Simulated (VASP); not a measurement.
# TiMo (Fm-3m) in VASP: notebook

Runs on TiMo. Level: PBE. Tasks: single point.

Everything below comes from runs of VASP 6.6.1. Logs are shortened: lines on timing, memory, paths and dates and some standing lists are left out, and cuts for length are marked.

### Step 1. The cell of the first run

The structure is cubic, space group Fm-3m (No. 225). Conventional cell: a = 5.186 Å, b = 5.186 Å, c = 5.186 Å, α = 90.00°, β = 90.00°, γ = 90.00°. Within 3.4 Å of Ti (site symmetry m-3m) lie 6 Mo at 2.59 Å. Mo (site symmetry m-3m) has 6 Ti at 2.59 Å within 3.4 Å.

The cell was generated, and may not be a known phase.

### Step 2. Single point, PBE

INCAR reads:

```
PREC = Accurate
ENCUT = 500
EDIFF = 1E-6
ISMEAR = 0
SIGMA = 0.1
LREAL = F
LASPH = T
NELM = 120
ALGO = Normal
ISIF = 2
LWAVE = F
LCHARG = T
GGA = PE
LELF = T
LVHAR = T
NBANDS = 20
GGA_COMPAT = F
```

KPOINTS reads:

```
Automatic mesh
0
Gamma
  6 6 6
```

POSCAR reads:

```
TiMo
1.0
    0.0000000000      2.5929292903      2.5929292903
    2.5929292903      0.0000000000      2.5929292903
    2.5929292903      2.5929292903      0.0000000000
Ti Mo
1 1
Direct
    0.0000000000      0.0000000000      0.0000000000
    0.5000000000      0.5000000000      0.5000000000
```

Potentials or basis: VASP PAW PBE potentials, release 64 (Ti_sv, Mo_sv).

Launch:

```sh
$ cat potpaw_PBE.64/Ti_sv/POTCAR potpaw_PBE.64/Mo_sv/POTCAR > POTCAR
$ mpirun -np 1 vasp_std > vasp.out
```

OUTCAR:

```text
PREC = Accurate
   ENCUT = 500
   EDIFF = 1E-6
   ISMEAR = 0
   LREAL = F
   LASPH = T
   NELM = 120
   ISIF = 2
   GGA = PE

 ion  position               nearest neighbor table
   1  0.000  0.000  0.000-   2 2.59   2 2.59   2 2.59   2 2.59   2 2.59   2 2.59
   2  0.500  0.500  0.500-   1 2.59   1 2.59   1 2.59   1 2.59   1 2.59   1 2.59

  LATTYP: Found a face centered cubic cell.
 ALAT       =     5.1858585806

  Lattice vectors:

 A1 = (   0.0000000000,   2.5929292903,   2.5929292903)
 A2 = (   2.5929292903,   0.0000000000,   2.5929292903)
 A3 = (   2.5929292903,   2.5929292903,   0.0000000000)

Analysis of symmetry for initial positions (statically):
=====================================================================
 Subroutine PRICEL returns:
 Original cell was already a primitive cell.

 Routine SETGRP: Setting up the symmetry group for a
 face centered cubic supercell.

 Subroutine GETGRP returns: Found 48 space group operations
 (whereof 48 operations were pure point group operations)
 out of a pool of 48 trial point group operations.

The static configuration has the point symmetry O_h .

Analysis of symmetry for dynamics (positions and initial velocities):
=====================================================================
 Subroutine PRICEL returns:
 Original cell was already a primitive cell.

 Routine SETGRP: Setting up the symmetry group for a
 face centered cubic supercell.

 Subroutine GETGRP returns: Found 48 space group operations
 (whereof 48 operations were pure point group operations)
 out of a pool of 48 trial point group operations.

The dynamic configuration has the point symmetry O_h .

 Subroutine INISYM returns: Found 48 space group operations
 (whereof 48 operations are pure point group operations),
 and found     1 'primitive' translations

----------------------------------------------------------------------------------------

                                     Primitive cell

  volume of cell :      34.8660

  direct lattice vectors                    reciprocal lattice vectors
     0.000000000  2.592929290  2.592929290    -0.192832100  0.192832100  0.192832100
     2.592929290  0.000000000  2.592929290     0.192832100 -0.192832100  0.192832100
     2.592929290  2.592929290  0.000000000     0.192832100  0.192832100 -0.192832100

  length of vectors
     3.666955769  3.666955769  3.666955769     0.333994994  0.333994994  0.333994994

  position of ions in fractional coordinates (direct lattice)
     0.000000000  0.000000000  0.000000000
     0.500000000  0.500000000  0.500000000

  ion indices of the primitive-cell ions
   primitive index   ion index
                 1           1
                 2           2

----------------------------------------------------------------------------------------

 KPOINTS: Automatic mesh

Automatic generation of k-mesh.
 Grid dimensions read from file:
 generate k-points for:    6    6    6

 Generating k-lattice:

  Cartesian coordinates                     Fractional coordinates (reciprocal lattice)
    -0.032138683  0.032138683  0.032138683     0.166666667  0.000000000  0.000000000
     0.032138683 -0.032138683  0.032138683     0.000000000  0.166666667  0.000000000
     0.032138683  0.032138683 -0.032138683     0.000000000  0.000000000  0.166666667

  Length of vectors
     0.055665832  0.055665832  0.055665832

  Shift w.r.t. Gamma in fractional coordinates (k-lattice)
     0.000000000  0.000000000  0.000000000

 Subroutine IBZKPT returns following result:
 ===========================================

 Found     16 irreducible k-points:

 Following reciprocal coordinates:
            Coordinates               Weight
  0.000000  0.000000  0.000000      1.000000
  0.166667  0.000000  0.000000      8.000000
  0.333333  0.000000  0.000000      8.000000
  0.500000  0.000000  0.000000      4.000000
  0.166667  0.166667  0.000000      6.000000
  0.333333  0.166667  0.000000     24.000000
[... 8 lines left out ...]
 -0.333333  0.333333  0.166667     24.000000
 -0.333333  0.500000  0.166667     12.000000
   k-points           NKPTS =     16   k-points in BZ     NKDIM =     16   number of bands    NBANDS=     20
   number of dos      NEDOS =    301   number of ions     NIONS =      2
   total plane-waves  NPLWV =  21952
   dimension x,y,z NGX =    28 NGY =   28 NGZ =   28
   dimension x,y,z NGXF=    56 NGYF=   56 NGZF=   56
   ions per type =               1   1
   NGX,Y,Z   is equivalent  to a cutoff of  12.69, 12.69, 12.69 a.u.
   NGXF,Y,Z  is equivalent  to a cutoff of  25.39, 25.39, 25.39 a.u.
 SYSTEM =  unknown system
   PREC   = accura    normal or accurate (medium, high low for compatibility)
   ISTART =      0    job   : 0-new  1-cont  2-samecut
   ICHARG =      2    charge: 1-file 2-atom 10-const
   ISPIN  =      1    spin polarized calculation?
   LNONCOLLINEAR =      F non collinear calculations
   LSORBIT =      F    spin-orbit coupling
   LASPH  =      T    aspherical Exc in radial PAW
   ENCUT  =  500.0 eV  36.75 Ry    6.06 a.u.   6.69  6.69  6.69*2*pi/ulx,y,z
   NELM   =    120;   NELMIN=  2; NELMDL= -5     # of ELM steps
   EDIFF  = 0.1E-05   stopping-criterion for ELM
   LREAL  =      F    real-space projection
   EDIFFG = 0.1E-04   stopping-criterion for IOM
   NSW    =      0    number of steps for IOM
   IBRION =     -1    ionic relax: 0-MD 1-quasi-New 2-CG
   NFREE  =      0    steps in history (QN), initial steepest desc. (CG)
   ISIF   =      2    stress and relaxation
   ISYM   =      2    0-nonsym 1-usesym 2-fastsym
   POTIM  = 0.5000    time-step for ionic-motion
   TEBEG  =    0.0;   TEEND  =   0.0 temperature during run
   PSTRESS=    0.0 pullay stress
   NELECT =      26.0000    total number of electrons
   NUPDOWN=      -1.0000    fix difference up-down
   EMIN   =  10.00;   EMAX   =-10.00  energy-range for DOS
   EFERMI =   0.00;   METHOD = LEGACY
   ISMEAR =     0;   SIGMA  =   0.10  broadening in eV -4-tet -1-fermi 0-gaus
   EFERMI_NEDOS =   21; number of points for ismear=-14 and -15
   IALGO  =     38    algorithm
   IMIX   =      4    mixing-type and parameters
     AMIX     =   0.40;   BMIX     =  1.00
     AMIX_MAG =   1.60;   BMIX_MAG =  1.00
  volume/ion in A,a.u.               =      17.43       117.64
  Fermi-wavevector in a.u.,A,eV,Ry     =   1.484563  2.805417 29.986248  2.203927
  Thomas-Fermi vector in A             =   2.598084
   LORBIT       =      0    0 simple, 1 ext, 2 COOP (PROOUT), +10 PAW based schemes
   GGA     = PE    functional components
   LHFCALC =     F    Hartree Fock is set to
   AEXX    =    0.0000 exact exchange contribution
   IVDW    =     0    specifies the selected vdW correction
   LEPSILON=     F    determine dielectric tensor
   LRPA    =     F    only Hartree local field effects (RPA)
 non-spin polarized calculation
 Gauss-broadening in eV      SIGMA  =   0.10
  energy-cutoff  :      500.00
  volume of cell :       34.87
 maximum number of plane-waves:       899
   NGX = 13   NGY = 13   NGZ = 13

 number of electron      26.0000004 magnetization

 Free energy of the ion-electron system (eV)
  ---------------------------------------------------
  ext. energy  EPLUGINS =         0.00000000
  ---------------------------------------------------
  free energy    TOTEN  =       -17.12766890 eV

  energy without entropy =      -17.11142992  energy(sigma->0) =      -17.11954941

 E-fermi :   9.3392     XC(G=0): -12.0121

 val. band max:        9.3049786870   @ k =   0.5000   0.3333   0.1667
 cond. band min:       9.3986644151   @ k =   0.5000   0.5000   0.0000
 fundamental gap:      0.0936857281
 Fermi energy:         9.3392220589

 k-point     1 :       0.0000    0.0000    0.0000
  band No.  band energies     occupation
      1     -51.0659      2.00000
      2     -47.2209      2.00000
      3     -25.2684      2.00000
      4     -25.2684      2.00000
      5     -25.2684      2.00000
      6     -23.3881      2.00000
[... 12 lines left out ...]
     19      15.1171      0.00000
     20      17.8118      0.00000

 k-point     2 :       0.1667    0.0000    0.0000
  band No.  band energies     occupation
      1     -51.0608      2.00000
      2     -47.2248      2.00000
      3     -25.2650      2.00000
      4     -25.2499      2.00000
      5     -25.2499      2.00000
      6     -23.4331      2.00000
[... 12 lines left out ...]
     19      14.0653      0.00000
     20      18.5549      0.00000

 k-point     3 :       0.3333    0.0000    0.0000
  band No.  band energies     occupation
      1     -51.0505      2.00000
      2     -47.2324      2.00000
      3     -25.2577      2.00000
      4     -25.2106      2.00000
      5     -25.2106      2.00000
      6     -23.5226      2.00000
[... 12 lines left out ...]
     19      12.1008      0.00000
     20      15.2770      0.00000

 k-point     4 :       0.5000    0.0000    0.0000
  band No.  band energies     occupation
      1     -51.0454      2.00000
      2     -47.2362      2.00000
      3     -25.2538      2.00000
      4     -25.1898      2.00000
      5     -25.1898      2.00000
      6     -23.5672      2.00000
[... 12 lines left out ...]
     19      12.3170      0.00000
     20      12.4583      0.00000

 k-point     5 :       0.1667    0.1667    0.0000
  band No.  band energies     occupation
      1     -51.0593      2.00000
      2     -47.2253      2.00000
      3     -25.2936      2.00000
      4     -25.2936      2.00000
      5     -25.2033      2.00000
      6     -23.5119      2.00000
[... 12 lines left out ...]
     19      15.0817      0.00000
     20      19.0523      0.00000
[... 169 lines left out ...]
      6     -23.3372      2.00000
[... 12 lines left out ...]
     19      14.9792      0.00000
     20      15.0812      0.00000

 k-point    14 :       0.5000    0.3333    0.1667
  band No.  band energies     occupation
      1     -51.0457      2.00000
      2     -47.2324      2.00000
      3     -25.3771      2.00000
      4     -25.3168      2.00000
      5     -25.2347      2.00000
      6     -23.4950      2.00000
[... 12 lines left out ...]
     19      12.9048      0.00000
     20      16.1883      0.00000

 k-point    15 :      -0.3333    0.3333    0.1667
  band No.  band energies     occupation
      1     -51.0429      2.00000
      2     -47.2336      2.00000
      3     -25.3931      2.00000
      4     -25.3829      2.00000
      5     -25.2063      2.00000
      6     -23.5382      2.00000
[... 12 lines left out ...]
     19      13.2893      0.00000
     20      13.3367      0.00000

 k-point    16 :      -0.3333    0.5000    0.1667
  band No.  band energies     occupation
      1     -51.0423      2.00000
      2     -47.2320      2.00000
      3     -25.4735      2.00000
      4     -25.4059      2.00000
      5     -25.2513      2.00000
      6     -23.4835      2.00000
[... 12 lines left out ...]
     19      12.9814      0.00000
     20      14.1893      0.00000

------------------------ aborting loop because EDIFF is reached ----------------------------------------

  FORCE on cell =-STRESS in cart. coord.  units (eV):
  Direction    XX          YY          ZZ          XY          YZ          ZX
  --------------------------------------------------------------------------------------
  -------------------------------------------------------------------------------------
  Total        0.0254850      0.0254850      0.0254850      0.0000000     -0.0000000     -0.0000000
  in kB        1.1710977      1.1710977      1.1710977      0.0000000     -0.0000000     -0.0000000
  external PRESSURE =       1.1710977 kB  Pullay stress =       0.0000000 kB

 VOLUME and BASIS-vectors are now :
 -----------------------------------------------------------------------------
  energy-cutoff  :      500.00
  volume of cell :       34.87
      direct lattice vectors                 reciprocal lattice vectors
     0.000000000  2.592929290  2.592929290    -0.192832100  0.192832100  0.192832100
     2.592929290  0.000000000  2.592929290     0.192832100 -0.192832100  0.192832100
     2.592929290  2.592929290  0.000000000     0.192832100  0.192832100 -0.192832100

 POSITION                                       TOTAL-FORCE (eV/Angst)
 -----------------------------------------------------------------------------------
      0.00000      0.00000      0.00000        -0.000000     -0.000000      0.000000
      2.59293      2.59293      2.59293         0.000000      0.000000     -0.000000
 -----------------------------------------------------------------------------------
    total drift:                                0.000000      0.000000      0.000000

  FREE ENERGIE OF THE ION-ELECTRON SYSTEM (eV)
  ---------------------------------------------------
  free  energy   TOTEN  =       -17.1276688951 eV

  energy  without entropy=      -17.1114299207  energy(sigma->0) =      -17.11954941
```

It took 14 s on 1 thread of Intel Xeon 8481C, shared host; peak memory 0.16 GiB.

What came out:

- Free energy: -17.1277 eV
- Pressure: 0.1 GPa
- Band gap on the k mesh: zero (bands 13 and 14 overlap by 3.02 eV)

Levels at points of the mesh, in eV from the Fermi level:
```tsv
k point	band 10	band 11	band 12	band 13	band 14	band 15	band 16	band 17
(0.00, 0.00, 0.00)	-2.70	-2.70	-2.49	-2.49	-2.49	4.04	4.04	4.04
(0.50, 0.00, 0.00)	-2.14	-0.82	-0.82	0.53	0.53	0.95	0.95	1.78
(0.50, 0.50, 0.00)	-2.80	-1.86	-0.86	0.06	1.28	1.28	2.22	2.22
```

### Step 3. Single point, PBE

INCAR reads:

```
SYSTEM = TiMo
ALGO = Normal
EDIFF = 1E-6
ENCUT = 500
GGA = PE
GGA_COMPAT = .False.
ISIF = 2
ISMEAR = 0
LASPH = .True.
LCHARG = .True.
LELF = .True.
LREAL = .False.
LVHAR = .True.
LWAVE = .False.
NBANDS = 34
NELM = 120
PREC = Accurate
SIGMA = 0.2
```

KPOINTS reads:

```
k-points
0
Gamma
  8 8 8
  0 0 0
```

POSCAR reads:

```
TiMo
1.0
   -2.5950120996      0.0000000000     -2.5950120996
   -2.5950120996     -2.5950120996      0.0000000000
   -5.1900241993      2.5950120996      2.5950120996
Ti Mo
2 2
Direct
    1.0000000000      1.0000000000      0.0000000000
    0.5000000000      0.5000000000      0.5000000000
    0.2500000000      0.2500000000      0.2500000000
    0.7500000000      0.7500000000      0.7500000000
```

Potentials or basis: VASP PAW PBE potentials, release 64 (Ti_sv, Mo_sv).

Launch:

```sh
$ cat potpaw_PBE.64/Ti_sv/POTCAR potpaw_PBE.64/Mo_sv/POTCAR > POTCAR
$ mpirun -np 1 vasp_std > vasp.out
```

Run time: 3.6 min. Hardware: 1 thread of Intel Xeon 8481C, shared host; peak memory 0.26 GiB.

Results (log left out):

```
Free energy            : -34.2784 eV
Pressure               : 0.2 GPa
Band gap on the k mesh : zero (bands 26 and 27 overlap by 2.15 eV)
```

Levels at points of the mesh, in eV from the Fermi level:
```csv
k point,band 23,band 24,band 25,band 26,band 27,band 28,band 29,band 30
"(0.00, 0.00, 0.00)",-2.38,-2.03,-0.72,-0.72,0.64,0.64,1.04,1.04
"(0.50, 0.00, 0.00)",-1.22,-1.22,-0.06,-0.06,0.75,0.75,1.15,1.15
"(0.50, 0.50, 0.00)",-0.72,-0.72,0.16,0.64,0.64,1.04,1.04,1.36
"(0.00, 0.00, 0.50)",-1.88,-1.88,-1.51,-1.51,-1.51,-1.51,3.18,3.18
```

The gap in the log of VASP goes by the Fermi energy; the results here count the filled bands.